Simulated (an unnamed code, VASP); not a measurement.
# InAs: VASP beside the unnamed code, part 2 of 2

One calculation is typed for both programs; each brings its own data sets. How far apart do they land? Of the first pair: The structure shown is the start of the unnamed-code relaxation below; VASP solves that cell, so the two are compared at the walk's first step.

VASP 6.6.1 and the unnamed code.

So far: The structure; the unnamed code: relaxation, PBEsol; VASP: single point, PBEsol, start cell, pair 1.

## Step 3: VASP: single point, PBEsol, start cell, pair 1 (continued)

Level of this step: PBEsol; plane waves and PAW (As, In_d) (VASP).

Numbers of over 12 decimals in the logs are rounded to 6 here.

OUTCAR, selected parts (step 3):

```text
ion  position               nearest neighbor table
   1  0.753  0.753  0.753-   2 2.57   2 2.57   2 2.57   2 2.62
   2  0.997  0.997  0.997-   1 2.57   1 2.57   1 2.57   1 2.62

  LATTYP: Found a trigonal (rhomboedric) cell.
 ALAT       =     4.3042990144
 COS(alpha) =     0.5392179976

 Subroutine GETGRP returns: Found  6 space group operations
 (whereof  6 operations were pure point group operations)

The static configuration has the point symmetry C_3v.

 Found    189 irreducible k-points:

   k-points           NKPTS =    189   k-points in BZ     NKDIM =    189   number of bands    NBANDS=     15

   dimension x,y,z NGX =    28 NGY =   28 NGZ =   28
   dimension x,y,z NGXF=    56 NGYF=   56 NGZF=   56

   ENCUT  =  400.0 eV  29.40 Ry    5.42 a.u.   7.02  7.02  7.02*2*pi/ulx,y,z

   NELECT =      18.0000    total number of electrons

 k-points in reciprocal lattice and weights: Automatic mesh
   0.00000000  0.00000000  0.00000000       0.001
   0.08333333 -0.00000000 -0.00000000       0.003
   0.16666667 -0.00000000 -0.00000000       0.003
   0.25000000 -0.00000000 -0.00000000       0.003
   0.33333333 -0.00000000 -0.00000000       0.003
   0.41666667  0.00000000 -0.00000000       0.003
   0.50000000 -0.00000000 -0.00000000       0.002
   0.08333333  0.08333333  0.00000000       0.003
   0.16666667  0.08333333 -0.00000000       0.007
[...]
-0.41666667  0.50000000  0.41666667       0.003
   0.50000000  0.50000000  0.50000000       0.001

 average (electrostatic) potential at core
       1 -49.0983       2 -96.0551

 E-fermi :   4.9941

 k-point     1 :       0.0000    0.0000    0.0000
  band No.  band energies     occupation
    ...
      6      -7.3565      2.00000
      7       4.4612      2.00108
      8       4.7105      2.06220
      9       4.9667      1.22939
     10       4.9667      1.22939
     11       8.3727     -0.00000
     12       8.9213     -0.00000
     13       8.9213     -0.00000
     14      12.3393      0.00000
     15      14.6098      0.00000

 k-point     2 :       0.0833   -0.0000   -0.0000
  band No.  band energies     occupation
    ...
      5      -9.4683      2.00000
      6      -7.2740      2.00000
      7       3.6069      2.00000
      8       4.4838      2.00183
      9       4.8584      1.90417
     10       5.6358     -0.00006
     11       8.5878     -0.00000
     12       8.8811     -0.00000
     13       9.0596      0.00000
     14      12.8162      0.00000
    ...

 k-point     3 :       0.1667   -0.0000   -0.0000
  band No.  band energies     occupation
    ...
      5      -9.4674      2.00000
      6      -7.0360      2.00000
      7       2.3484      2.00000
      8       4.2314      2.00000
      9       4.5978      2.01696
     10       5.9872     -0.00000
     11       8.8547     -0.00000
     12       9.3333      0.00000
     13       9.3526      0.00000
     14      13.0981      0.00000
    ...

  Total        1.3576902      1.3576902      1.3576902     -0.5903705     -0.5903705     -0.5903705
  in kB       41.0620022     41.0620022     41.0620022    -17.8551733    -17.8551733    -17.8551733
  external PRESSURE =      41.0620022 kB  Pullay stress =       0.0000000 kB

  energy-cutoff  :      400.00
  volume of cell :       52.98
      direct lattice vectors                 reciprocal lattice vectors
     0.120606000  3.042404000  3.042404000    -0.174453472  0.167801537  0.167801537
     3.042404000  0.120606000  3.042404000     0.167801537 -0.174453472  0.167801537
     3.042404000  3.042404000  0.120606000     0.167801537  0.167801537 -0.174453472

 POSITION                                       TOTAL-FORCE (eV/Angst)
 -----------------------------------------------------------------------------------
      4.67198      4.67198      4.67198         0.075259      0.075259      0.075259
      6.18750      6.18750      6.18750        -0.075259     -0.075259     -0.075259
 -----------------------------------------------------------------------------------
    total drift:                               -0.000062     -0.000062     -0.000062

  FREE ENERGIE OF THE ION-ELECTRON SYSTEM (eV)
  ---------------------------------------------------
  free  energy   TOTEN  =        -8.4156425050 eV

  energy  without entropy=       -8.4158497283  energy(sigma->0) =       -8.41571158

 total charge
# of ion       s       p       d       tot
------------------------------------------
    1        1.221   1.590   0.025   2.836
    2        0.851   0.778   9.895  11.524
--------------------------------------------------
tot          2.072   2.368   9.920  14.360

[... 3 further parts left out ...]
```

The run ends at a pressure of 4.11 GPa, with forces up to 0.13 eV/Å.

## Step 4: Side by side

Known differences besides the potentials themselves: the data sets hold 28 valence electrons in the unnamed code (on its PAW soft_1 files) and 18 in VASP; the cutoff is 420 eV in the unnamed code and 400 eV in VASP; the unnamed code makes its cores anew for this functional, VASP keeps those of its PBE data sets. Total energies have different zeros and are not compared.

Forces (eV/Å; atoms numbered as in POSCAR):

```tsv
atom	unnamed code x, y, z	VASP x, y, z
As1	0.074, 0.074, 0.074	0.075, 0.075, 0.075
In2	-0.074, -0.074, -0.074	-0.075, -0.075, -0.075
```

The forces differ by 1.1 meV/Å r.m.s., which is 1.5 % of the r.m.s. force of 0.075 eV/Å (both taken over all components).

## Step 5: unnamed code: relaxation, PBEsol

This run makes the geometry at which the two programs are then compared. The cell compared in this pair holds 53.33 Å³, against 52.98 Å³ for the pair before.

The structure compared here is the end of the unnamed-code relaxation.

This is the run of step 2 again, met here at its other cell.

## Step 6: VASP: single point, PBEsol, cell relaxed in part, pair 2

The same cell, functional, mesh and smearing now go to VASP, with its own data sets.

Contents of INCAR:

```
SYSTEM = InAs
PREC = Accurate
ENCUT = 500
EDIFF = 1E-06
NELM = 120
ISMEAR = 1
SIGMA = 0.2
LREAL = .FALSE.
ALGO = Normal
GGA = PS
NBANDS = 15
LORBIT = 11
LWAVE = .FALSE.
LCHARG = .FALSE.
ISIF = 2
LASPH = .TRUE.
GGA_COMPAT = .FALSE.
KPAR = 2
```

Contents of POSCAR:

```
InAs
1.0
    0.1344047209      3.0562028494      3.0562028494
    3.0562028494      0.1344047209      3.0562028494
    3.0562028494      3.0562028494      0.1344047209
As In
1 1
Direct
    0.7539106809      0.7539106809      0.7539106809
    0.9960893191      0.9960893191      0.9960893191
```

Contents of KPOINTS:

```
Automatic mesh
0
Gamma
12 12 12
0 0 0
```

Potentials, in the order of the species: As and In_d (PBE family, release 64).

Launch:

```console
mpirun -np 2 vasp_std
```

What it wrote:

```text
[banner, memory and clock lines left out]
running    2 mpi-ranks, on    1 nodes
[...]
[... a notice as in an earlier step ...]

 LDA part: xc-table for (Slater+PW92), standard interpolation
 POSCAR, INCAR and KPOINTS ok, starting setup
[...]
entering main loop
       N       E                     dE             d eps       ncg     rms          rms(c)
DAV:   1     0.111970820843E+03    0.11197E+03   -0.82430E+03  5712   0.127E+03
DAV:   2    -0.127121396626E+01   -0.11324E+03   -0.10900E+03  6174   0.302E+02
DAV:   3    -0.854576275899E+01   -0.72745E+01   -0.72298E+01  7231   0.775E+01
DAV:   4    -0.872800797674E+01   -0.18225E+00   -0.18220E+00  7112   0.136E+01
[...]
DAV:  11    -0.841828353890E+01   -0.18746E-04   -0.57853E-05  6890   0.125E-01    0.442E-02
DAV:  12    -0.841828212139E+01    0.14175E-05   -0.70362E-06  7266   0.352E-02    0.551E-03
DAV:  13    -0.841828223245E+01   -0.11106E-06   -0.14281E-06  6034   0.703E-03
   1 F= -.84182822E+01 E0= -.84183473E+01  d E =0.195260E-03
```

OUTCAR, selected parts (step 6):

```text
  Total        1.1837570      1.1837570      1.1837570     -0.5776401     -0.5776401     -0.5776401
  in kB       35.5643099     35.5643099     35.5643099    -17.3543838    -17.3543838    -17.3543838
  external PRESSURE =      35.5643099 kB  Pullay stress =       0.0000000 kB

 POSITION                                       TOTAL-FORCE (eV/Angst)
 -----------------------------------------------------------------------------------
      4.70954      4.70954      4.70954         0.001370      0.001370      0.001370
      6.22238      6.22238      6.22238        -0.001370     -0.001370     -0.001370
 -----------------------------------------------------------------------------------
    total drift:                                0.000047      0.000047      0.000047

  FREE ENERGIE OF THE ION-ELECTRON SYSTEM (eV)
  ---------------------------------------------------
  free  energy   TOTEN  =        -8.4182822324 eV

  energy  without entropy=       -8.4184774921  energy(sigma->0) =       -8.41834732

[... 1 part as in an earlier step ...]

[... 2 further parts left out ...]
[key lines of the parts left out:]
E-fermi :   4.9625
```

The run ends at a pressure of 3.56 GPa, with forces up to 0.0024 eV/Å.

## Step 7: Side by side

What differs besides the data sets and the points named for the pairs above, as far as they apply: the data sets hold 28 valence electrons in the unnamed code (on its PAW soft_1 files) and 18 in VASP; the cutoff is 420 eV in the unnamed code and 500 eV in VASP; the unnamed code's pressure holds a Pulay correction, VASP's none. Total energies have different zeros and are not compared.

Both answers:

```tsv
quantity	unnamed code	VASP	difference
pressure (GPa)	3.46	3.56	-0.10
```

## Step 8: Outcome

* r.m.s. force difference (single point, PBEsol, start cell, pair 1): 1.1 meV/Å
* difference in pressure (single point, PBEsol, cell relaxed in part, pair 2): -0.099 GPa

In words: The difference in pressure is -0.099 GPa (single point, PBEsol, cell relaxed in part, pair 2), within the 1 GPa picked in this series as the mark of a large difference. The data sets hold unlike numbers of valence electrons (28 in the unnamed code and 18 in VASP), so part of the differences may come from the potentials. How closely two codes agree says nothing of how well the functional describes the real material.

[Lines on the potential files, build, host, timing and source positions are cut from VASP's logs without a mark.]

[Logs are printed without paths, hosts, clocks, repeated set-up lines and the standing remarks that a program may print on its own settings, such as how far it seeks lower states.]

[Hosts, paths, dates, database ids (printed as entryN), source tags and the programs' standing remarks are cut or masked in the printed files.]

[VASP runs that did not converge can be left out without a line of their own.]
